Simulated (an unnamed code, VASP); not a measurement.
# Cross-check of TiNi between VASP and the unnamed code, part 2 of 2

Wanted: the spread between two codes on one cell, functional and k mesh. The cell is taken from a series of runs on this material, whose earlier steps may have relaxed, scaled, displaced or heated it; both programs get it as it stands.

VASP 6.6.1 and the unnamed code.

So far: Starting point; VASP: zone-centre phonons, PBEsol.

## Step 2: VASP: zone-centre phonons, PBEsol (continued)

Level of this step: PBEsol, no spin polarisation; plane waves and PAW (Ti_sv, Ni) (VASP).

Numbers of over 12 decimals in the logs are rounded to 6 here.

Parts of OUTCAR (step 2):

```text
ion  position               nearest neighbor table
   1  0.267  0.267  0.500-   3 2.51   4 2.51   3 2.51   4 2.51   4 2.66   4 2.66   3 2.66   3 2.66
                             2 2.76
   2  0.733  0.733  0.500-   3 2.51   4 2.51   3 2.51   4 2.51   4 2.66   4 2.66   3 2.66   3 2.66
                             1 2.76
   3  0.214  0.786  0.000-   1 2.51   2 2.51   1 2.51   2 2.51   4 2.66   2 2.66   2 2.66   1 2.66
                             1 2.66   4 3.00   4 3.00
   4  0.786  0.214  0.000-   1 2.51   2 2.51   1 2.51   2 2.51   3 2.66   2 2.66   2 2.66   1 2.66
                             1 2.66   3 3.00   3 3.00

  LATTYP: Found a base centered orthorhombic cell.
 ALAT       =     5.9283212126
 B/A-ratio  =     1.0497203950
 C/A-ratio  =     0.4778978472

 Subroutine GETGRP returns: Found  8 space group operations
 (whereof  8 operations were pure point group operations)

The static configuration has the point symmetry D_2h.

 Found    248 irreducible k-points:

   k-points           NKPTS =    248   k-points in BZ     NKDIM =    248   number of bands    NBANDS=     28

   dimension x,y,z NGX =    36 NGY =   36 NGZ =   24
   dimension x,y,z NGXF=    72 NGYF=   72 NGZF=   48

   ENCUT  =  600.0 eV  44.10 Ry    6.64 a.u.   8.58  8.58  5.66*2*pi/ulx,y,z

   NELECT =      44.0000    total number of electrons

 k-points in reciprocal lattice and weights: Automatic mesh
   0.00000000  0.00000000  0.00000000       0.001
   0.10000000  0.00000000  0.00000000       0.003
   0.20000000  0.00000000  0.00000000       0.003
   0.30000000  0.00000000  0.00000000       0.003
   0.40000000  0.00000000  0.00000000       0.003
   0.50000000  0.00000000  0.00000000       0.001
   0.10000000  0.10000000  0.00000000       0.001
   0.20000000  0.10000000  0.00000000       0.003
   0.30000000  0.10000000  0.00000000       0.003
[...]
-0.40000000  0.40000000  0.50000000       0.001
   0.50000000  0.50000000  0.50000000       0.001

 average (electrostatic) potential at core
       1 -71.1177       2 -71.1177       3 -81.7767       4 -81.7767

  Total       -0.0466609     -0.0735758     -0.0580611      0.0000000      0.0000000      0.0000000
  in kB       -1.4305058     -2.2556508     -1.7800092      0.0000000      0.0000000      0.0000000
  external PRESSURE =      -1.8220553 kB  Pullay stress =       0.0000000 kB

  energy-cutoff  :      600.00
  volume of cell :       52.26
      direct lattice vectors                 reciprocal lattice vectors
     2.964160606 -3.111539842  0.000000000     0.168681818 -0.160692141  0.000000000
     2.964160606  3.111539842  0.000000000     0.168681818  0.160692141  0.000000000
     0.000000000  0.000000000  2.833131945     0.000000000  0.000000000  0.352966265

 POSITION                                       TOTAL-FORCE (eV/Angst)
 -----------------------------------------------------------------------------------
      1.58187      0.00000      1.41657        -0.001336      0.000000     -0.000000
      4.34645      0.00000      1.41657         0.001336      0.000000      0.000000
      2.96416      1.78102      0.00000        -0.000000     -0.016388      0.000000
      2.96416     -1.78102      0.00000        -0.000000      0.016388      0.000000
 -----------------------------------------------------------------------------------
    total drift:                               -0.000000     -0.000000      0.000000

 Eigenvectors and eigenvalues of the dynamical matrix
 ----------------------------------------------------

   1 f  =    8.149181 THz    51.202816 2PiTHz  271.827429 cm-1    33.702291 meV
             X         Y         Z           dx          dy          dz
      1.581869  0.000000  1.416566     0.652098   -0.000000    0.000000
      4.346452  0.000000  1.416566    -0.652098    0.000000    0.000000
      2.964161  1.781020  0.000000     0.000000   -0.273438   -0.000000
      2.964161 -1.781020  0.000000    -0.000000    0.273438   -0.000000

   2 f  =    7.719682 THz    48.504190 2PiTHz  257.500861 cm-1    31.926023 meV
             X         Y         Z           dx          dy          dz
      1.581869  0.000000  1.416566    -0.000000   -0.653341    0.000000
      4.346452  0.000000  1.416566    -0.000000    0.653341    0.000000
      2.964161  1.781020  0.000000     0.270455    0.000000    0.000000
      2.964161 -1.781020  0.000000    -0.270455    0.000000    0.000000

   3 f  =    6.677562 THz    41.956359 2PiTHz  222.739492 cm-1    27.616165 meV
             X         Y         Z           dx          dy          dz
      1.581869  0.000000  1.416566     0.525412   -0.000000    0.000000
      4.346452  0.000000  1.416566     0.525412    0.000000    0.000000
      2.964161  1.781020  0.000000    -0.473225   -0.000000   -0.000000
      2.964161 -1.781020  0.000000    -0.473225   -0.000000   -0.000000

   4 f  =    6.347969 THz    39.885464 2PiTHz  211.745445 cm-1    26.253077 meV
             X         Y         Z           dx          dy          dz
      1.581869  0.000000  1.416566    -0.000000   -0.000000    0.525435
      4.346452  0.000000  1.416566    -0.000000   -0.000000    0.525435
      2.964161  1.781020  0.000000     0.000000    0.000000   -0.473200
      2.964161 -1.781020  0.000000     0.000000    0.000000   -0.473200

   5 f  =    5.911363 THz    37.142189 2PiTHz  197.181844 cm-1    24.447422 meV
             X         Y         Z           dx          dy          dz
      1.581869  0.000000  1.416566     0.000000   -0.524885   -0.000000
      4.346452  0.000000  1.416566     0.000000   -0.524885    0.000000
      2.964161  1.781020  0.000000    -0.000000    0.473810    0.000000
      2.964161 -1.781020  0.000000    -0.000000    0.473810    0.000000

   6 f  =    4.595633 THz    28.875214 2PiTHz  153.293816 cm-1    19.006002 meV
             X         Y         Z           dx          dy          dz
      1.581869  0.000000  1.416566    -0.273438    0.000000    0.000000
      4.346452  0.000000  1.416566     0.273438    0.000000   -0.000000
      2.964161  1.781020  0.000000    -0.000000   -0.652098   -0.000000
      2.964161 -1.781020  0.000000    -0.000000    0.652098    0.000000

   7 f  =    4.128645 THz    25.941041 2PiTHz  137.716770 cm-1    17.074696 meV
             X         Y         Z           dx          dy          dz
      1.581869  0.000000  1.416566     0.000000    0.000000    0.000000
      4.346452  0.000000  1.416566    -0.000000   -0.000000    0.000000
      2.964161  1.781020  0.000000     0.000000    0.000000   -0.707107
      2.964161 -1.781020  0.000000    -0.000000   -0.000000    0.707107

   8 f  =    4.015690 THz    25.231322 2PiTHz  133.948989 cm-1    16.607551 meV
             X         Y         Z           dx          dy          dz
      1.581869  0.000000  1.416566     0.000000   -0.000000    0.707107
      4.346452  0.000000  1.416566    -0.000000   -0.000000   -0.707107
      2.964161  1.781020  0.000000    -0.000000    0.000000    0.000000
      2.964161 -1.781020  0.000000     0.000000   -0.000000    0.000000

   9 f  =    2.405239 THz    15.112561 2PiTHz   80.230127 cm-1     9.947264 meV
             X         Y         Z           dx          dy          dz
      1.581869  0.000000  1.416566    -0.000000   -0.270455   -0.000000
      4.346452  0.000000  1.416566    -0.000000    0.270455    0.000000
      2.964161  1.781020  0.000000    -0.653341   -0.000000    0.000000
      2.964161 -1.781020  0.000000     0.653341   -0.000000    0.000000

  10 f/i=    0.001727 THz     0.010853 2PiTHz    0.057617 cm-1     0.007144 meV
             X         Y         Z           dx          dy          dz
      1.581869  0.000000  1.416566     0.000000   -0.473810   -0.000000
      4.346452  0.000000  1.416566     0.000000   -0.473810   -0.000000
      2.964161  1.781020  0.000000     0.000000   -0.524885   -0.000000
      2.964161 -1.781020  0.000000     0.000000   -0.524885   -0.000000

  11 f/i=    0.009222 THz     0.057946 2PiTHz    0.307623 cm-1     0.038140 meV
             X         Y         Z           dx          dy          dz
      1.581869  0.000000  1.416566    -0.000000    0.000000   -0.473200
      4.346452  0.000000  1.416566    -0.000000    0.000000   -0.473200
      2.964161  1.781020  0.000000    -0.000000    0.000000   -0.525435
      2.964161 -1.781020  0.000000    -0.000000    0.000000   -0.525435

  12 f/i=    0.009385 THz     0.058969 2PiTHz    0.313056 cm-1     0.038814 meV
             X         Y         Z           dx          dy          dz
      1.581869  0.000000  1.416566     0.473225    0.000000   -0.000000
      4.346452  0.000000  1.416566     0.473225    0.000000   -0.000000
      2.964161  1.781020  0.000000     0.525412    0.000000   -0.000000
      2.964161 -1.781020  0.000000     0.525412    0.000000   -0.000000

 ELASTIC MODULI CONTR FROM IONIC RELAXATION (kBar)
 Direction    XX          YY          ZZ          XY          YZ          ZX
 --------------------------------------------------------------------------------
 XX         -60.5088    -41.3856    -71.7860      0.0000     -0.0000      0.0000
 YY         -41.3856    -31.9467    -23.9954      0.0000     -0.0000      0.0000
 ZZ         -71.7860    -23.9954   -258.2651      0.0000      0.0000     -0.0000
 XY           0.0000      0.0000      0.0000   -945.1347      0.0000      0.0000
 YZ          -0.0000     -0.0000      0.0000      0.0000    -53.0896      0.0000
 ZX           0.0000      0.0000     -0.0000      0.0000      0.0000   -404.3577
 --------------------------------------------------------------------------------
```

This run has no spin polarisation, so a moment on Ni, if there is one, isn't seen. Energies printed during the response cycles are not total energies of the cell.

## Step 3: unnamed code: zone-centre phonons, PBEsol

The unnamed code runs on its default PAW (the set named soft_2) files.

The same cell, functional, mesh and smearing now go to the unnamed code, which takes its cutoff from its data sets.

Contents of input.yaml:

```yaml
crystal:
  lattice:
    - [2.9641606063, -3.1115398424, 0.0]
    - [2.9641606063, 3.1115398424, 0.0]
    - [0.0, 0.0, 2.8331319451]
  atoms:
    - { symbol: Ti, position: [0.2668325103, 0.2668325103, 0.5] }
    - { symbol: Ti, position: [0.7331674897, 0.7331674897, 0.5] }
    - { symbol: Ni, position: [0.2138040026, 0.7861959974, 0.0] }
    - { symbol: Ni, position: [0.7861959974, 0.2138040026, 0.0] }
kpoints:
  mp_grid: { grid: [10, 10, 14] }
hamiltonian:
  xc: pbesol
scf:
  occupations: { method: methfessel_paxton, width: 0.15 }
output:
  eigenvalues: true
phonons:
  method: dfpt
```

Run with:

```sh
dft run input.yaml --threads 4 --pin off --max-ram 7168MiB --backend cpu --events-out ev --progress --plain --runs-dir out
```

The log of the run:

```text
zone centre: on kpoints.mp_grid the ground state, and the responses unless they are solved on pairs of k-points, stand on 416 of the mesh's 1400 k-points, reduced under 2 symmetry operations, with k and −k counted as one. Each operation leaves every solved displacement unchanged or reverses it
Engine: dft, aarch64-unknown-linux-gnu
Pseudopotentials: kind: paw
Pseudopotential: Ti, paw, valence charge 12, recommended cutoff 420 eV (normal), Ti.paw
Pseudopotential: Ni, paw, valence charge 18, recommended cutoff 420 eV (normal), Ni.paw
Functional definition: PBEsol
  exchange = pbesol_x
  correlation = pbesol_c
Crystal: 4 atoms, lattice volume = 52.261 Å³
Basis set: ecut = 420 eV, 1019 PW (Γ), exchange–correlation on 60×60×40 points (8 copies of the dense FFT grid, shifted against one another)
Bands: 36, of which v1, the nominal top of the filled ones, is band 30 counted from 1 (29 counted from 0)
Symmetry: 8 space group operations
k-points: 416 of 1400 (irreducible under 2 space group operations, time reversal used)
Non-local potential: Ti, projectors of the file, l = 0: 3, l = 1: 2, l = 2: 3, l = 3: 1
Non-local potential: Ni, projectors of the file, l = 0: 3, l = 1: 2, l = 2: 3, l = 3: 1
PAW form: soft (Blöchl's): semilocal exchange-correlation on the pseudo side does not see the compensation charge
PAW frozen core: Ti, regenerated for the run's functional, and the local potential with it (the file was generated under x = pbe(κ = 0.804, μ = 0.219515), c = pbe(β = 0.066725))
PAW frozen core: Ni, regenerated for the run's functional, and the local potential with it (the file was generated under x = pbe(κ = 0.804, μ = 0.219515), c = pbe(β = 0.066725))
PAW one-centre angular grid: Ti, 590 points (default); XC on 64 Gauss nodes
PAW one-centre angular grid: Ni, 590 points (default); XC on 64 Gauss nodes
Initial density: superposition of atomic densities (neutral atoms: chi_scale 0, normalization atom), corrected by the library's trained network
Initial wavefunctions: pseudopotential atomic-orbital guess
Functional: x = pbesol(κ = 0.804, μ = 0.123457), c = pbesol(β = 0.046)
SCF iter   1: F=—  HF=-16559.315001 eV  |F-HF|=—  |Δ(HF+E_count)|=         —  Δρ=2.74e-2  dr2=2.39e-1  ethr=1.77e-3  ⟨swp⟩=3.3  Hψ=44735  notcnv=0
preconditioner: auto → Kerker (q_TF=auto, 2.792 Å⁻¹)  [metal: Δε(μ)=0.007 eV  Ē_g=3.784 eV  σ=0.150 eV  W_gap=0.04  n_scr=18 (ndim 8)  ℏωp=27.2 eV  f_vac=0.000  D(μ)=4.72/eV (n_scr^D=64)]
SCF iter   2: F=—  HF=-16559.287771 eV  |F-HF|=—  |Δ(HF+E_count)|=   2.72e-2  S|Δr|=    0.00e0  Δρ=4.78e-3  dr2=7.81e-3  ethr=3.99e-4  ⟨swp⟩=2.9  Hψ=26023  notcnv=0  defer=18
SCF iter   3: F=—  HF=-16559.286490 eV  |F-HF|=—  |Δ(HF+E_count)|=   1.28e-3  S|Δr|=    0.00e0  Δρ=1.83e-3  dr2=1.35e-3  ethr=1.30e-5  ⟨swp⟩=1.2  Hψ=15118  notcnv=0  defer=18
SCF iter   4: F=—  HF=-16559.286286 eV  |F-HF|=—  |Δ(HF+E_count)|=   2.04e-4  S|Δr|=    0.00e0  Δρ=4.04e-4  dr2=6.77e-5  ethr=2.26e-6  ⟨swp⟩=2.0  Hψ=21263  notcnv=0  defer=18
SCF iter   5: F=—  HF=-16559.286291 eV  |F-HF|=—  |Δ(HF+E_count)|=   5.49e-6  S|Δr|=    0.00e0  Δρ=1.49e-4  dr2=9.57e-6  ethr=1.13e-7  ⟨swp⟩=2.1  Hψ=23608  notcnv=0  defer=18
SCF iter   6: F=—  HF=-16559.286291 eV  |F-HF|=—  |Δ(HF+E_count)|=   5.59e-8  S|Δr|=    0.00e0  Δρ=4.09e-5  dr2=7.76e-7  ethr=1.59e-8  ⟨swp⟩=2.0  Hψ=20546  notcnv=0  defer=18
SCF iter   7: F=—  HF=-16559.286290 eV  |F-HF|=—  |Δ(HF+E_count)|=   4.93e-7  S|Δr|=    0.00e0  Δρ=9.02e-6  dr2=3.09e-8  ethr=1.29e-9  ⟨swp⟩=2.0  Hψ=21526  notcnv=0  defer=18
SCF iter   8: F=—  HF=-16559.286290 eV  |F-HF|=—  |Δ(HF+E_count)|=   7.94e-9  S|Δr|=    0.00e0  Δρ=2.75e-6  dr2=3.55e-9  ethr=5.15e-11  ⟨swp⟩=2.0  Hψ=26648  notcnv=0  defer=18
SCF iter   9: F=—  HF=-16559.286290 eV  |F-HF|=—  |Δ(HF+E_count)|=  3.38e-10  S|Δr|=    0.00e0  Δρ=6.14e-7  dr2=1.93e-10  ethr=5.91e-12  ⟨swp⟩=1.5  Hψ=16530  notcnv=0  defer=18
SCF iter  10: F=-16559.286290 eV  HF=-16559.286290 eV  |F-HF|=3.64e-12  |Δ(HF+E_count)|=  2.18e-11  S|Δr|=    0.00e0  Δρ=1.55e-7  dr2=9.34e-12  ethr=1.00e-12  ⟨swp⟩=5.1  Hψ=71139  notcnv=0
SCF 1 converged in 10 iterations: F = -16559.286290 eV  dr2 = 9.34e-12
  greatest PAW one-centre occupation: 1.001 electrons in one spin orbital (limit 2), on the Ni atom at site 3 (counted from 0), in its partial waves of l = 1
DFPT response loops at Γ: preconditioner auto → Kerker (q_TF=auto, 2.792 Å⁻¹) (partly filled bands, converged f_vac=0.000); β = 1.00, the filter's whole step (`scf.mixing.beta` (0.50) is not read by the response loops under this deck's `scf.mixing.preconditioner`; to damp them name `kerker` or `kerker_dos`, under which they read `scf.mixing.beta`, and type it under 1.00, their step now; both keys bind the ground state too); Broyden in place of MSR1
SCF converged after 10 iterations
Stability not checked: this state was not tested for a lower state beside it, because cold or Methfessel-Paxton smearing, or corrected tetrahedra, fill the levels in a way that the test cannot read (fill_not_monotonic; see scf.lower_state_search)
Free energy (F): -16559.286290 eV
Harris-Foulkes:  -16559.286290 eV  (|F-HF|=3.64e-12)
Internal energy: -16559.287759 eV  (E = F + TS)
E sigma→0 (E₀):  -16559.286658 eV
Entropy (-TS):   0.001469 eV (0.367 meV/atom)
Fermi energy:    16.662460 eV
Step filling:    the computed levels leave a gap of 0.0011 eV = 0.0 smearing widths at the electron count; against every level under it full and every level over it empty, smearing changes F+E_penalty+E_count by +0.430 meV and its σ→0 estimate by +0.063 meV
--- Per-component energies (eV) ---
  E_band       = -874.858715
  E_kinetic    = 1115.055223
  E_local      = -9124.276236  (includes V_loc(G=0)·N_el)
  E_nonlocal   = 1284.395726
  E_hartree    = 3848.390595
  E_xc         = -365.456808
  E_vxc        = -465.784017  (∫ρ·V_xc dr)
  E_paw        = -5230.751724  (= ΣΔE_a)
  E_vpaw       = -1381.031943  (= ΣTr[D̂ρ^β])
  E_aug_tail   = 0.001246  (compensation charges beyond the density's cutoff)
  E_ewald      = -8087.319127
  E_core_change = 0.673346  (= ΣΔE_core)
  E_smearing   = 0.001469  (= −TS)
  E_closure    = -0.000000  (closes the sum)
  Σ components = -16559.286290   (vs F -16559.286290, Δ=0.00e0)
--- Band table (eV; the first three rows and the last of 416) ---
  k-point 0: bands = [... 26 lower, 15.1767, 15.6559, 16.7816, 16.8887, 16.9258, 17.2068, 17.2196, 19.0526, ... 2 higher]
  k-point 1: bands = [... 26 lower, 15.1714, 15.6693, 16.6018, 16.6576, 16.9427, 17.1508, 17.3066, 19.2534, ... 2 higher]
  k-point 2: bands = [... 26 lower, 15.1542, 15.7042, 16.0986, 16.2020, 17.0369, 17.0935, 17.5726, 18.8502, ... 2 higher]
  k-point 415: bands = [... 26 lower, 16.0669, 16.0849, 17.1416, 17.1668, 17.4335, 17.4632, 17.9132, 17.9536, ... 2 higher]
--- Phonons (Γ-DFPT): 6 representative perturbations + reference, on 416 of 1400 k-points (Σ response iterations 42) ---
  k mesh reduced under 2 symmetry operations, with k and −k counted as one. Each operation leaves every solved displacement unchanged or reverses it
  ASR residual: 9.554e-5 → 0.000e0 eV/Å²; symmetrization residual: 2.815e-5 eV/Å²
  ASR residual per site (eV/Å²): 5.79e-5 5.79e-5 9.55e-5 9.55e-5
  Γ frequencies (cm⁻¹): 0.00 0.00 0.00 80.42 134.27 138.13 155.18 196.84 211.87 222.56 258.06 272.01
  non-analytic LO–TO correction: not included (Born effective charges unavailable; polar crystals: no LO–TO splitting at Γ)
```

Wall time 3.7 min (4 threads of Arm Neoverse V2, shared host); peak memory 2.7 GiB.

The column dr2 measures how far the density is from self-consistency, as an energy; F and HF (Harris–Foulkes) agree once it is small.

## Step 4: Differences

Known differences besides the potentials themselves: the data sets hold 60 valence electrons in the unnamed code (on its default PAW (the set named soft_2) files) and 44 in VASP; the cutoff is 420 eV in the unnamed code and 600 eV in VASP; the unnamed code makes its cores anew for this functional, VASP keeps those of its PBE data sets. Total energies have different zeros and are not compared.

Both answers:

| quantity | unnamed code | VASP | difference |
| --- | --- | --- | --- |
| optical mode 1 (cm⁻¹) | 80.4 | 80.2 | +0.24 % |
| optical mode 2 (cm⁻¹) | 134.3 | 133.9 | +0.24 % |
| optical mode 3 (cm⁻¹) | 138.1 | 137.7 | +0.30 % |
| optical mode 4 (cm⁻¹) | 155.2 | 153.3 | +1.23 % |
| optical mode 5 (cm⁻¹) | 196.8 | 197.2 | -0.17 % |
| optical mode 6 (cm⁻¹) | 211.9 | 211.7 | +0.06 % |
| optical mode 7 (cm⁻¹) | 222.6 | 222.7 | -0.08 % |
| optical mode 8 (cm⁻¹) | 258.1 | 257.5 | +0.22 % |
| optical mode 9 (cm⁻¹) | 272.0 | 271.8 | +0.07 % |

Modes are paired by rising frequency, not by their patterns, so a pair may set unlike modes beside each other; they are those without the splitting of longitudinal modes.

## Step 5: Results

```json
{
 "r.m.s. difference of the optical zone-centre modes, each program's sorted by frequency (zone-centre phonons, PBEsol)": "0.70 cm⁻¹",
 "difference in optical mode 4 (zone-centre phonons, PBEsol)": "+1.2 %"
}
```

What this shows: The r.m.s. difference of the optical zone-centre modes, each program's sorted by frequency is 0.70 cm⁻¹ (zone-centre phonons, PBEsol). The data sets hold unlike numbers of valence electrons (60 in the unnamed code and 44 in VASP), so part of the differences may come from the potentials. Among the rows given in per cent, the largest difference of the zone-centre phonons, PBEsol pair is in optical mode 4, +1.2 %. How closely two codes agree says nothing of how well the functional describes the real material.

[Lines on the potential files, build, host, timing and source positions are cut from VASP's logs without a mark.]

[Logs are printed without paths, hosts, clocks, repeated set-up lines and the standing remarks that a program may print on its own settings, such as how far it seeks lower states.]

[Hosts, paths, dates, database ids (printed as entryN), source tags and the programs' standing remarks are cut or masked in the printed files.]

[VASP runs that did not converge can be left out without a line of their own.]
